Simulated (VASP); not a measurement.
# Ta2O5 (Pmmm) in VASP: relaxation of shape and atoms at fixed volume with PBEsol

Aim: the relaxation of shape and atoms at fixed volume of Ta2O5 with PBEsol.

All numbers are computed with VASP 6.6.1; they aren't measurements. Logs are shortened: lines on timing, memory, paths and dates and some standing lists are left out, and cuts for length are marked.

### Step 1. The cell of the first run

The structure is orthorhombic, space group Pmmm (No. 47). The conventional cell has a = 3.590 Å, b = 3.762 Å, c = 6.139 Å, α = 90.00°, β = 90.00°, γ = 90.00°. Within 2.5 Å of Ta (site symmetry mmm) lie 6 O at 1.88 to 2.10 Å. Within 2.4 Å of Ta (site symmetry mmm) lie 6 O at 1.79 to 1.98 Å. O (site symmetry mm2) has 3 Ta at 1.98 to 2.10 Å and 9 O at 2.19 to 2.82 Å within 2.9 Å. O (site symmetry mmm) has 2 Ta at 1.88 Å within 2.5 Å. O (site symmetry mmm) has 2 Ta at 1.79 Å within 2.4 Å. Within 2.5 Å of O (site symmetry mmm) lie 2 Ta at 1.88 Å.

### Step 2. Relaxation of shape and atoms at fixed volume, PBEsol (11.84 Å³/atom)

File INCAR:

```
PREC = Accurate ; ENCUT = 600
EDIFF = 1E-6 ; ISMEAR = 0
SIGMA = 0.02 ; LREAL = False
LASPH = True ; NELM = 60
ALGO = Normal ; ISIF = 4
LWAVE = False ; LCHARG = False
GGA = PS ; IBRION = 2
NSW = 50 ; EDIFFG = -0.01
```

File KPOINTS:

```
Automatic mesh
0
Gamma
  10 10 6
```

File POSCAR:

```
Ta2O5
1.0
    3.5898572784      0.0000000000      0.0000000000
    0.0000000000      3.7621221882      0.0000000000
    0.0000000000      0.0000000000      6.1391484381
Ta O
2 5
Direct
    0.5000000000      0.0000000000      0.5000000000
    0.0000000000      0.0000000000      0.0000000000
    0.0000000000      0.0000000000      0.3219637337
    0.0000000000      0.0000000000      0.6780362663
    0.5000000000      0.5000000000      0.5000000000
    0.5000000000      0.0000000000      0.0000000000
    0.0000000000      0.5000000000      0.0000000000
```

Potentials or basis: VASP PAW PBE potentials, release 64 (Ta_pv, O).

Command:

```console
> cat potpaw_PBE.64/Ta_pv/POTCAR potpaw_PBE.64/O/POTCAR > POTCAR
> mpirun -np 1 vasp_std > vasp.out
```

OUTCAR:

```text
PREC = Accurate
   ENCUT = 600
   EDIFF = 1E-6
   ISMEAR = 0
   LREAL = False
   LASPH = True
   NELM = 60
   ISIF = 4
   GGA = PS
   IBRION = 2
   NSW = 50
   EDIFFG = -0.01

 ion  position               nearest neighbor table
   1  0.500  0.000  0.500-   5 1.88   5 1.88   3 2.10   4 2.10   3 2.10   4 2.10   2 3.56   2 3.56
                             2 3.56   2 3.56
   2  0.000  0.000  0.000-   6 1.79   6 1.79   7 1.88   7 1.88   3 1.98   4 1.98   1 3.56   1 3.56
                             1 3.56   1 3.56
   3  0.000  0.000  0.322-   2 1.98   1 2.10   1 2.10
   4  0.000  0.000  0.678-   2 1.98   1 2.10   1 2.10
   5  0.500  0.500  0.500-   1 1.88   1 1.88
   6  0.500  0.000  0.000-   2 1.79   2 1.79
   7  0.000  0.500  0.000-   2 1.88   2 1.88

  LATTYP: Found a simple orthorhombic cell.
 ALAT       =     3.5898572784
 B/A-ratio  =     1.0479865623
 C/A-ratio  =     1.7101371899

  Lattice vectors:

 A1 = (   3.5898572784,   0.0000000000,   0.0000000000)
 A2 = (   0.0000000000,   3.7621221882,   0.0000000000)
 A3 = (   0.0000000000,   0.0000000000,   6.1391484381)

Analysis of symmetry for initial positions (statically):
=====================================================================
 Subroutine PRICEL returns:
 Original cell was already a primitive cell.

 Routine SETGRP: Setting up the symmetry group for a
 simple orthorhombic supercell.

 Subroutine GETGRP returns: Found  8 space group operations
 (whereof  8 operations were pure point group operations)
 out of a pool of  8 trial point group operations.

The static configuration has the point symmetry D_2h.

Analysis of symmetry for dynamics (positions and initial velocities):
=====================================================================
 Subroutine PRICEL returns:
 Original cell was already a primitive cell.

 Routine SETGRP: Setting up the symmetry group for a
 simple orthorhombic supercell.

 Subroutine GETGRP returns: Found  8 space group operations
 (whereof  8 operations were pure point group operations)
 out of a pool of  8 trial point group operations.

The dynamic configuration has the point symmetry D_2h.

 Subroutine INISYM returns: Found  8 space group operations
 (whereof  8 operations are pure point group operations),
 and found     1 'primitive' translations

----------------------------------------------------------------------------------------

                                     Primitive cell

  volume of cell :      82.9122

  direct lattice vectors                    reciprocal lattice vectors
     3.589857278  0.000000000  0.000000000     0.278562606  0.000000000  0.000000000
     0.000000000  3.762122188  0.000000000     0.000000000  0.265807422  0.000000000
     0.000000000  0.000000000  6.139148438     0.000000000  0.000000000  0.162889041

  length of vectors
     3.589857278  3.762122188  6.139148438     0.278562606  0.265807422  0.162889041

  position of ions in fractional coordinates (direct lattice)
     0.500000000  0.000000000  0.500000000
     0.000000000  0.000000000  0.000000000
     0.000000000  0.000000000  0.321963734
     0.000000000  0.000000000  0.678036266
     0.500000000  0.500000000  0.500000000
     0.500000000  0.000000000  0.000000000
     0.000000000  0.500000000  0.000000000

  ion indices of the primitive-cell ions
   primitive index   ion index
                 1           1
                 2           2
                 3           3
                 4           4
                 5           5
                 6           6
                 7           7

----------------------------------------------------------------------------------------

 KPOINTS: Automatic mesh

Automatic generation of k-mesh.
 Grid dimensions read from file:
 generate k-points for:   10   10    6

 Generating k-lattice:

  Cartesian coordinates                     Fractional coordinates (reciprocal lattice)
     0.027856261  0.000000000  0.000000000     0.100000000  0.000000000  0.000000000
     0.000000000  0.026580742  0.000000000     0.000000000  0.100000000  0.000000000
     0.000000000  0.000000000  0.027148173     0.000000000  0.000000000  0.166666667

  Length of vectors
     0.027856261  0.026580742  0.027148173

  Shift w.r.t. Gamma in fractional coordinates (k-lattice)
     0.000000000  0.000000000  0.000000000

 Subroutine IBZKPT returns following result:
 ===========================================

 Found    144 irreducible k-points:

 Following reciprocal coordinates:
            Coordinates               Weight
  0.000000  0.000000  0.000000      1.000000
  0.100000  0.000000  0.000000      2.000000
  0.200000  0.000000  0.000000      2.000000
  0.300000  0.000000  0.000000      2.000000
  0.400000  0.000000  0.000000      2.000000
  0.500000  0.000000  0.000000      1.000000
[... 16 lines left out ...]
  0.400000  0.300000  0.000000      4.000000
  0.500000  0.300000  0.000000      2.000000
 [... further k-points ...]
   k-points           NKPTS =    144   k-points in BZ     NKDIM =    144   number of bands    NBANDS=     31
   number of dos      NEDOS =    301   number of ions     NIONS =      7
   total plane-waves  NPLWV =  45000
   dimension x,y,z NGX =    30 NGY =   30 NGZ =   50
   dimension x,y,z NGXF=    60 NGYF=   60 NGZF=  100
   ions per type =               2   5
   NGX,Y,Z   is equivalent  to a cutoff of  13.89, 13.26, 13.54 a.u.
   NGXF,Y,Z  is equivalent  to a cutoff of  27.79, 26.51, 27.08 a.u.
 SYSTEM =  unknown system
   PREC   = accura    normal or accurate (medium, high low for compatibility)
   ISTART =      0    job   : 0-new  1-cont  2-samecut
   ICHARG =      2    charge: 1-file 2-atom 10-const
   ISPIN  =      1    spin polarized calculation?
   LNONCOLLINEAR =      F non collinear calculations
   LSORBIT =      F    spin-orbit coupling
   LASPH  =      T    aspherical Exc in radial PAW
   ENCUT  =  600.0 eV  44.10 Ry    6.64 a.u.   7.17  7.51 12.26*2*pi/ulx,y,z
   NELM   =     60;   NELMIN=  2; NELMDL= -5     # of ELM steps
   EDIFF  = 0.1E-05   stopping-criterion for ELM
   LREAL  =      F    real-space projection
   EDIFFG = -.1E-01   stopping-criterion for IOM
   NSW    =     50    number of steps for IOM
   IBRION =      2    ionic relax: 0-MD 1-quasi-New 2-CG
   NFREE  =      1    steps in history (QN), initial steepest desc. (CG)
   ISIF   =      4    stress and relaxation
   ISYM   =      2    0-nonsym 1-usesym 2-fastsym
   POTIM  = 0.5000    time-step for ionic-motion
   TEBEG  =    0.0;   TEEND  =   0.0 temperature during run
   PSTRESS=    0.0 pullay stress
   NELECT =      52.0000    total number of electrons
   NUPDOWN=      -1.0000    fix difference up-down
   EMIN   =  10.00;   EMAX   =-10.00  energy-range for DOS
   EFERMI =   0.00;   METHOD = LEGACY
   ISMEAR =     0;   SIGMA  =   0.02  broadening in eV -4-tet -1-fermi 0-gaus
   EFERMI_NEDOS =   21; number of points for ismear=-14 and -15
   IALGO  =     38    algorithm
   IMIX   =      4    mixing-type and parameters
     AMIX     =   0.40;   BMIX     =  1.00
     AMIX_MAG =   1.60;   BMIX_MAG =  1.00
  volume/ion in A,a.u.               =      11.84        79.93
  Fermi-wavevector in a.u.,A,eV,Ry     =   1.401317  2.648106 26.717634  1.963691
  Thomas-Fermi vector in A             =   2.524191
   LORBIT       =      0    0 simple, 1 ext, 2 COOP (PROOUT), +10 PAW based schemes
   GGA     = PS    functional components
   LHFCALC =     F    Hartree Fock is set to
   AEXX    =    0.0000 exact exchange contribution
   IVDW    =     0    specifies the selected vdW correction
   LEPSILON=     F    determine dielectric tensor
   LRPA    =     F    only Hartree local field effects (RPA)
 conjugate gradient relaxation of ions
 non-spin polarized calculation
 Gauss-broadening in eV      SIGMA  =   0.02
  energy-cutoff  :      600.00
  volume of cell :       82.91
 maximum number of plane-waves:      2797
 NGX is ok and might be reduce to    30
   NGX = 15   NGY = 15   NGZ = 25

--------------------------------------- Ionic step        1  -------------------------------------------

 number of electron      51.9999990 magnetization

 Free energy of the ion-electron system (eV)
  ---------------------------------------------------
  ext. energy  EPLUGINS =         0.00000000
  ---------------------------------------------------
  free energy    TOTEN  =       -68.25086779 eV

  energy without entropy =      -68.25086779  energy(sigma->0) =      -68.25086779

------------------------ aborting loop because EDIFF is reached ----------------------------------------

  FORCE on cell =-STRESS in cart. coord.  units (eV):
  Direction    XX          YY          ZZ          XY          YZ          ZX
  --------------------------------------------------------------------------------------
  -------------------------------------------------------------------------------------
  Total       14.7092487     14.9412715     11.6593706     -0.0000000      0.0000000      0.0000000
  in kB      284.2384720    288.7220332    225.3032594     -0.0000000      0.0000000      0.0000000
  external PRESSURE =     266.0879215 kB  Pullay stress =       0.0000000 kB
[... 272 lines left out ...]
  energy  without entropy=      -68.2656434524  energy(sigma->0) =      -68.26564345

--------------------------------------- Ionic step        8  -------------------------------------------

 number of electron      51.9999996 magnetization

 Free energy of the ion-electron system (eV)
  ---------------------------------------------------
  ext. energy  EPLUGINS =         0.00000000
  ---------------------------------------------------
  free energy    TOTEN  =       -68.26567528 eV

  energy without entropy =      -68.26567528  energy(sigma->0) =      -68.26567528

 E-fermi :   3.1584     XC(G=0): -11.1658

 val. band max:        3.0421425310   @ k =   0.5000   0.5000   0.0000
 cond. band min:       3.4113454025   @ k =   0.5000   0.0000   0.0000
 fundamental gap:      0.3692028715
 Fermi energy:         3.1584289744

 k-point     1 :       0.0000    0.0000    0.0000
  band No.  band energies     occupation
      1     -33.3638      2.00000
      2     -33.1285      2.00000
      3     -32.9478      2.00000
      4     -31.1719      2.00000
      5     -31.0204      2.00000
      6     -30.7289      2.00000
[... 805 lines left out ...]
     30       7.1112      0.00000
     31       8.5792      0.00000

 [... further k-points ...]
[... 5 lines left out ...]
  --------------------------------------------------------------------------------------
  -------------------------------------------------------------------------------------
  Total       13.0311848     13.0161493     13.0264830      0.0000000      0.0000000      0.0000000
  in kB      251.8119126    251.5213696    251.7210561      0.0000000      0.0000000      0.0000000
  external PRESSURE =     251.6847794 kB  Pullay stress =       0.0000000 kB
[... 22 lines left out ...]
  FREE ENERGIE OF THE ION-ELECTRON SYSTEM (eV)
  ---------------------------------------------------
  free  energy   TOTEN  =       -68.2656752811 eV

  energy  without entropy=      -68.2656752811  energy(sigma->0) =      -68.26567528

 reached required accuracy - stopping structural energy minimisation
```

Wall time 52 min (1 thread of Oxide Virtual Turin-like, shared host); peak memory 0.45 GiB.

Results:

```
Free energy                  : -68.2657 eV
Energy gained by relaxing    : 2.1 meV/atom
Ionic steps                  : 8
Pressure after relaxing      : 25.2 GPa
Largest force after relaxing : 0.009 eV/Å
Band gap on the k mesh       : 0.37 eV (least direct gap 0.50 eV)
```

Forces on the atoms (eV/Å):
```
Ta   0.000  0.000  0.000
Ta   0.000  0.000  0.000
O    0.000  0.000  0.009
O    0.000  0.000 -0.009
O    0.000  0.000  0.000
O    0.000  0.000  0.000
O    0.000  0.000  0.000
```

The path:
| step | energy change (eV) | largest force (eV/Å) | pressure (GPa) | volume (Å³) |
| --- | --- | --- | --- | --- |
| 1 | 0.0000 | 0.1133 | 26.61 | 82.91 |
| 2 | -0.0059 | 0.1319 | 24.38 | 82.91 |
| 3 | -0.0136 | 0.1242 | 25.30 | 82.91 |
| 4 | -0.0122 | 0.1334 | 25.00 | 82.91 |
| 5 | -0.0148 | 0.0192 | 25.17 | 82.91 |
| 6 | -0.0148 | 0.0218 | 25.17 | 82.91 |
| 7 | -0.0148 | 0.0305 | 25.17 | 82.91 |
| 8 | -0.0148 | 0.0090 | 25.17 | 82.91 |

Final structure:
```cif
data_structure
_symmetry_space_group_name_H-M 'P 1'
_symmetry_Int_Tables_number 1
_cell_length_a 3.6097
_cell_length_b 3.7753
_cell_length_c 6.0842
_cell_angle_alpha 90.000
_cell_angle_beta 90.000
_cell_angle_gamma 90.000
_cell_volume 82.91
loop_
_atom_site_label
_atom_site_type_symbol
_atom_site_fract_x
_atom_site_fract_y
_atom_site_fract_z
_atom_site_occupancy
Ta1 Ta 0.50000 0.00000 0.50000 1
Ta2 Ta 0.00000 0.00000 0.00000 1
O1 O 0.00000 0.00000 0.32291 1
O2 O 0.00000 0.00000 0.67709 1
O3 O 0.50000 0.50000 0.50000 1
O4 O 0.50000 0.00000 0.00000 1
O5 O 0.00000 0.50000 0.00000 1
```

Levels at points of the mesh, in eV from the valence-band top:
```
           k point  band 24  band 25  band 26  band 27  band 28  band 29
(0.00, 0.00, 0.00)    -0.81    -0.72    -0.68     0.57     0.95     1.42
(0.50, 0.00, 0.00)    -1.85    -1.29    -1.01     0.37     0.43     2.83
(0.00, 0.50, 0.00)    -1.44    -1.04    -0.82     0.88     2.40     4.36
(0.50, 0.50, 0.00)    -1.71    -0.93     0.00     0.50     3.95     3.98
(0.00, 0.00, 0.50)    -1.53    -0.73    -0.70     0.97     1.60     1.76
(0.50, 0.00, 0.50)    -1.72    -1.39    -0.87     0.46     1.06     1.68
(0.00, 0.50, 0.50)    -1.78    -1.60    -1.49     1.84     3.16     4.37
(0.50, 0.50, 0.50)    -2.60    -0.95     0.00     1.17     3.81     4.01
```

Caveat: the PAW data sets were made with another functional, which shifts forces and pressure a little; spin-orbit coupling is left out, which moves the levels of the heavy elements.
